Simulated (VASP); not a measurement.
# RbLuSe2 (C2/m) in VASP: single point with PBEsol

Aim: the single point of RbLuSe2 with PBEsol.

Everything below comes from runs of VASP 6.6.1. Logs are shortened: lines on timing, memory, paths and dates and some standing lists are left out, and cuts for length are marked.

## (1) The cell of the first run

Symmetry: C2/m, No. 12, monoclinic system. The conventional cell has a = 7.087 Å, b = 4.071 Å, c = 8.194 Å, α = 90.00°, β = 106.76°, γ = 90.00°. Rb (site symmetry 2/m) has 6 Se at 3.36 to 3.37 Å and 6 Rb at 4.07 to 4.09 Å and 6 Lu at 4.58 Å within 4.6 Å. Within 3.7 Å of Lu (site symmetry 2/m) lie 6 Se at 2.81 Å. Se (site symmetry m) has 3 Lu at 2.81 Å and 3 Rb at 3.36 to 3.37 Å within 3.7 Å.

## (2) Single point, PBEsol (strain xx of -0.005, then relaxed in part)

The input, INCAR:

```
PREC = Accurate ; ENCUT = 520
EDIFF = 1E-6 ; ISMEAR = 0
SIGMA = 0.01 ; LREAL = False
LASPH = True ; NELM = 60
ALGO = Normal ; ISIF = 2
LWAVE = False ; LCHARG = True
GGA = PS ; LELF = True
LVHAR = True ; NBANDS = 31
```

The input, KPOINTS:

```
Automatic mesh
0
Gamma
  6 6 6
```

The input, POSCAR:

```
RbLuSe2
1.0
    2.0356716548      1.1812015858      7.8463961789
   -2.0356716548      1.1812015858      7.8463961789
    0.0000000000     -2.3624031717      7.8463961789
Rb Lu Se
1 1 2
Direct
    1.0000000000      0.0000000000      0.0000000000
    0.5000000000      0.5000000000      0.5000000000
    0.2317430191      0.2317430191      0.2311532178
    0.7682569809      0.7682569809      0.7688467822
```

Potentials or basis: VASP PAW PBE potentials, release 64 (Rb_sv, Lu, Se).

Started as:

```console
> cat potpaw_PBE.64/Rb_sv/POTCAR potpaw_PBE.64/Lu/POTCAR potpaw_PBE.64/Se/POTCAR > POTCAR
> mpirun -np 1 vasp_std > vasp.out
```

OUTCAR:

```text
PREC = Accurate
   ENCUT = 520
   EDIFF = 1E-6
   ISMEAR = 0
   LREAL = False
   LASPH = True
   NELM = 60
   ISIF = 2
   GGA = PS

 ion  position               nearest neighbor table
   1  0.000  0.000  0.000-   4 3.36   4 3.36   3 3.36   3 3.36   4 3.37   3 3.37   2 4.58   2 4.58
                             2 4.58   2 4.58   2 4.58   2 4.58
   2  0.500  0.500  0.500-   3 2.81   3 2.81   4 2.81   4 2.81   3 2.81   4 2.81   1 4.58   1 4.58
                             1 4.58   1 4.58   1 4.58   1 4.58
   3  0.232  0.232  0.231-   2 2.81   2 2.81   2 2.81   1 3.36   1 3.36   1 3.37
   4  0.768  0.768  0.769-   2 2.81   2 2.81   2 2.81   1 3.36   1 3.36   1 3.37

  LATTYP: Found a base centered monoclinic cell.
 ALAT       =     7.0872095150
 B/A-ratio  =     0.5744635178
 C/A-ratio  =     1.1562124801
 COS(beta)  =    -0.2882976434

  Lattice vectors:

 A1 = (   2.0356716548,   3.5436047575,   0.0000000000)
 A2 = (  -2.0356716548,   3.5436047575,   0.0000000000)
 A3 = (   0.0000000000,  -2.3624031717,   7.8463961789)

Analysis of symmetry for initial positions (statically):
=====================================================================
 Subroutine PRICEL returns:
 Original cell was already a primitive cell.

 Routine SETGRP: Setting up the symmetry group for a
 base centered monoclinic supercell.

 Subroutine GETGRP returns: Found  4 space group operations
 (whereof  4 operations were pure point group operations)
 out of a pool of  4 trial point group operations.

The static configuration has the point symmetry C_2h.

Analysis of symmetry for dynamics (positions and initial velocities):
=====================================================================
 Subroutine PRICEL returns:
 Original cell was already a primitive cell.

 Routine SETGRP: Setting up the symmetry group for a
 base centered monoclinic supercell.

 Subroutine GETGRP returns: Found  4 space group operations
 (whereof  4 operations were pure point group operations)
 out of a pool of  4 trial point group operations.

The dynamic configuration has the point symmetry C_2h.

 Subroutine INISYM returns: Found  4 space group operations
 (whereof  4 operations are pure point group operations),
 and found     1 'primitive' translations

----------------------------------------------------------------------------------------

                                     Primitive cell

  volume of cell :     113.2018

  direct lattice vectors                    reciprocal lattice vectors
     2.035671655  1.181201586  7.846396179     0.245619179  0.141099257  0.042482348
    -2.035671655  1.181201586  7.846396179    -0.245619179  0.141099257  0.042482348
     0.000000000 -2.362403172  7.846396179     0.000000000 -0.282198515  0.042482348

  length of vectors
     8.191772047  8.191772047  8.194320090     0.286430675  0.286430675  0.285378261

  position of ions in fractional coordinates (direct lattice)
     0.000000000  0.000000000  0.000000000
     0.500000000  0.500000000  0.500000000
     0.231743019  0.231743019  0.231153218
     0.768256981  0.768256981  0.768846782

  ion indices of the primitive-cell ions
   primitive index   ion index
                 1           1
                 2           2
                 3           3
                 4           4

----------------------------------------------------------------------------------------

 KPOINTS: Automatic mesh

Automatic generation of k-mesh.
 Grid dimensions read from file:
 generate k-points for:    6    6    6

 Generating k-lattice:

  Cartesian coordinates                     Fractional coordinates (reciprocal lattice)
     0.040936530  0.023516543  0.007080391     0.166666667 -0.000000000 -0.000000000
    -0.040936530  0.023516543  0.007080391    -0.000000000  0.166666667 -0.000000000
     0.000000000 -0.047033086  0.007080391    -0.000000000 -0.000000000  0.166666667

  Length of vectors
     0.047738446  0.047738446  0.047563043

  Shift w.r.t. Gamma in fractional coordinates (k-lattice)
     0.000000000  0.000000000  0.000000000

 Subroutine IBZKPT returns following result:
 ===========================================

 Found     68 irreducible k-points:

 Following reciprocal coordinates:
            Coordinates               Weight
  0.000000  0.000000  0.000000      1.000000
  0.166667  0.000000  0.000000      4.000000
  0.333333  0.000000 -0.000000      4.000000
  0.500000  0.000000  0.000000      2.000000
  0.166667  0.166667  0.000000      2.000000
  0.333333  0.166667 -0.000000      4.000000
[... 16 lines left out ...]
 -0.333333  0.166667  0.166667      4.000000
 -0.166667  0.166667  0.166667      4.000000
 [... further k-points ...]
   k-points           NKPTS =     68   k-points in BZ     NKDIM =     68   number of bands    NBANDS=     31
   number of dos      NEDOS =    301   number of ions     NIONS =      4
   total plane-waves  NPLWV = 262144
   dimension x,y,z NGX =    64 NGY =   64 NGZ =   64
   dimension x,y,z NGXF=   128 NGYF=  128 NGZF=  128
   ions per type =               1   1   2
   NGX,Y,Z   is equivalent  to a cutoff of  12.99, 12.99, 12.98 a.u.
   NGXF,Y,Z  is equivalent  to a cutoff of  25.98, 25.98, 25.97 a.u.
 SYSTEM =  unknown system
   PREC   = accura    normal or accurate (medium, high low for compatibility)
   ISTART =      0    job   : 0-new  1-cont  2-samecut
   ICHARG =      2    charge: 1-file 2-atom 10-const
   ISPIN  =      1    spin polarized calculation?
   LNONCOLLINEAR =      F non collinear calculations
   LSORBIT =      F    spin-orbit coupling
   LASPH  =      T    aspherical Exc in radial PAW
   ENCUT  =  520.0 eV  38.22 Ry    6.18 a.u.  15.23 15.23 15.24*2*pi/ulx,y,z
   NELM   =     60;   NELMIN=  2; NELMDL= -5     # of ELM steps
   EDIFF  = 0.1E-05   stopping-criterion for ELM
   LREAL  =      F    real-space projection
   EDIFFG = 0.1E-04   stopping-criterion for IOM
   NSW    =      0    number of steps for IOM
   IBRION =     -1    ionic relax: 0-MD 1-quasi-New 2-CG
   NFREE  =      0    steps in history (QN), initial steepest desc. (CG)
   ISIF   =      2    stress and relaxation
   ISYM   =      2    0-nonsym 1-usesym 2-fastsym
   POTIM  = 0.5000    time-step for ionic-motion
   TEBEG  =    0.0;   TEEND  =   0.0 temperature during run
   PSTRESS=    0.0 pullay stress
   NELECT =      46.0000    total number of electrons
   NUPDOWN=      -1.0000    fix difference up-down
   EMIN   =  10.00;   EMAX   =-10.00  energy-range for DOS
   EFERMI =   0.00;   METHOD = LEGACY
   ISMEAR =     0;   SIGMA  =   0.01  broadening in eV -4-tet -1-fermi 0-gaus
   EFERMI_NEDOS =   21; number of points for ismear=-14 and -15
   IALGO  =     38    algorithm
   IMIX   =      4    mixing-type and parameters
     AMIX     =   0.40;   BMIX     =  1.00
     AMIX_MAG =   1.60;   BMIX_MAG =  1.00
  volume/ion in A,a.u.               =      28.30       190.98
  Fermi-wavevector in a.u.,A,eV,Ry     =   1.212578  2.291440 20.005265  1.470345
  Thomas-Fermi vector in A             =   2.348058
   LORBIT       =      0    0 simple, 1 ext, 2 COOP (PROOUT), +10 PAW based schemes
   GGA     = PS    functional components
   LHFCALC =     F    Hartree Fock is set to
   AEXX    =    0.0000 exact exchange contribution
   IVDW    =     0    specifies the selected vdW correction
   LEPSILON=     F    determine dielectric tensor
   LRPA    =     F    only Hartree local field effects (RPA)
 non-spin polarized calculation
 Gauss-broadening in eV      SIGMA  =   0.01
  energy-cutoff  :      520.00
  volume of cell :      113.20
 maximum number of plane-waves:      3072
 NGX is ok and might be reduce to    64
   NGX = 31   NGY = 31   NGZ = 31

 number of electron      46.0000000 magnetization

 Free energy of the ion-electron system (eV)
  ---------------------------------------------------
  ext. energy  EPLUGINS =         0.00000000
  ---------------------------------------------------
  free energy    TOTEN  =       -20.40369461 eV

  energy without entropy =      -20.40369461  energy(sigma->0) =      -20.40369461

 E-fermi :   1.8742     XC(G=0):  -9.3607

 val. band max:        1.7344102105   @ k =   0.0000   0.0000   0.0000
 cond. band min:       3.4431542660   @ k =   0.5000   0.0000   0.5000
 fundamental gap:      1.7087440556
 Fermi energy:         1.8741818246

 k-point     1 :       0.0000    0.0000    0.0000
  band No.  band energies     occupation
      1     -53.7843      2.00000
      2     -24.6079      2.00000
      3     -24.4979      2.00000
      4     -24.4213      2.00000
      5     -24.4210      2.00000
      6     -10.5556      2.00000
[... 23 lines left out ...]
     30       6.8920      0.00000
     31       7.5916      0.00000

 k-point     2 :       0.1667    0.0000    0.0000
  band No.  band energies     occupation
      1     -53.7839      2.00000
      2     -24.5961      2.00000
      3     -24.4926      2.00000
      4     -24.4449      2.00000
      5     -24.4264      2.00000
      6     -10.4131      2.00000
[... 23 lines left out ...]
     30       7.2599      0.00000
     31       8.4088      0.00000

 k-point     3 :       0.3333    0.0000   -0.0000
  band No.  band energies     occupation
      1     -53.7829      2.00000
      2     -24.5726      2.00000
      3     -24.4935      2.00000
      4     -24.4802      2.00000
      5     -24.4367      2.00000
      6     -10.1424      2.00000
[... 23 lines left out ...]
     30       7.6946      0.00000
     31       8.0900      0.00000

 k-point     4 :       0.5000    0.0000    0.0000
  band No.  band energies     occupation
      1     -53.7824      2.00000
      2     -24.5609      2.00000
      3     -24.5156      2.00000
      4     -24.4757      2.00000
      5     -24.4419      2.00000
      6     -10.1107      2.00000
[... 635 lines left out ...]
     30       7.7009      0.00000
     31       7.9567      0.00000

 k-point    23 :      -0.3333    0.1667    0.1667
  band No.  band energies     occupation
      1     -53.7824      2.00000
      2     -24.5607      2.00000
      3     -24.5158      2.00000
      4     -24.4758      2.00000
      5     -24.4419      2.00000
      6     -10.0906      2.00000
[... 23 lines left out ...]
     30       7.9381      0.00000
     31       8.0455      0.00000

 k-point    24 :      -0.1667    0.1667    0.1667
  band No.  band energies     occupation
      1     -53.7829      2.00000
      2     -24.5724      2.00000
      3     -24.4934      2.00000
      4     -24.4805      2.00000
      5     -24.4367      2.00000
      6     -10.1788      2.00000
[... 23 lines left out ...]
     30       7.8382      0.00000
     31       7.8803      0.00000

 [... further k-points ...]

------------------------ aborting loop because EDIFF is reached ----------------------------------------

  FORCE on cell =-STRESS in cart. coord.  units (eV):
  Direction    XX          YY          ZZ          XY          YZ          ZX
  --------------------------------------------------------------------------------------
  -------------------------------------------------------------------------------------
  Total        0.4566150      0.2473879      0.2257124      0.0000000      0.0402980      0.0000000
  in kB        6.4626042      3.5013522      3.1945725      0.0000000      0.5703497      0.0000000
  external PRESSURE =       4.3861763 kB  Pullay stress =       0.0000000 kB

 VOLUME and BASIS-vectors are now :
 -----------------------------------------------------------------------------
  energy-cutoff  :      520.00
  volume of cell :      113.20
      direct lattice vectors                 reciprocal lattice vectors
     2.035671655  1.181201586  7.846396179     0.245619179  0.141099257  0.042482348
    -2.035671655  1.181201586  7.846396179    -0.245619179  0.141099257  0.042482348
     0.000000000 -2.362403172  7.846396179     0.000000000 -0.282198515  0.042482348

 POSITION                                       TOTAL-FORCE (eV/Angst)
 -----------------------------------------------------------------------------------
      0.00000      0.00000      0.00000        -0.000000      0.000000      0.000000
      0.00000     -0.00000     11.76959         0.000000      0.000000      0.000000
      0.00000      0.00139      5.45041        -0.000000      0.000924      0.022544
      0.00000     -0.00139     18.08877        -0.000000     -0.000924     -0.022544
 -----------------------------------------------------------------------------------
    total drift:                               -0.000000     -0.000000     -0.000000

  FREE ENERGIE OF THE ION-ELECTRON SYSTEM (eV)
  ---------------------------------------------------
  free  energy   TOTEN  =       -20.4036946103 eV

  energy  without entropy=      -20.4036946103  energy(sigma->0) =      -20.40369461
```

It took 9.9 min on 1 thread of Intel Xeon 6975P-C (Granite Rapids), shared host; peak memory 0.71 GiB.

What came out:

```yaml
Free_energy: -20.4037 eV
Pressure: 0.4 GPa
Largest_force: 0.023 eV/Å
Band_gap_on_the_k_mesh: 1.71 eV (least direct gap 2.51 eV)
```

Forces on the atoms (eV/Å):
```
Rb   0.000  0.000  0.000
Lu   0.000  0.000  0.000
Se   0.000  0.001  0.023
Se   0.000 -0.001 -0.023
```

Caveat: the cell differs from its parent crystal (strain xx of -0.005, then relaxed in part); the PAW data sets were made with another functional, which shifts forces and pressure a little; spin-orbit coupling is left out, which moves the levels of the heavy elements.
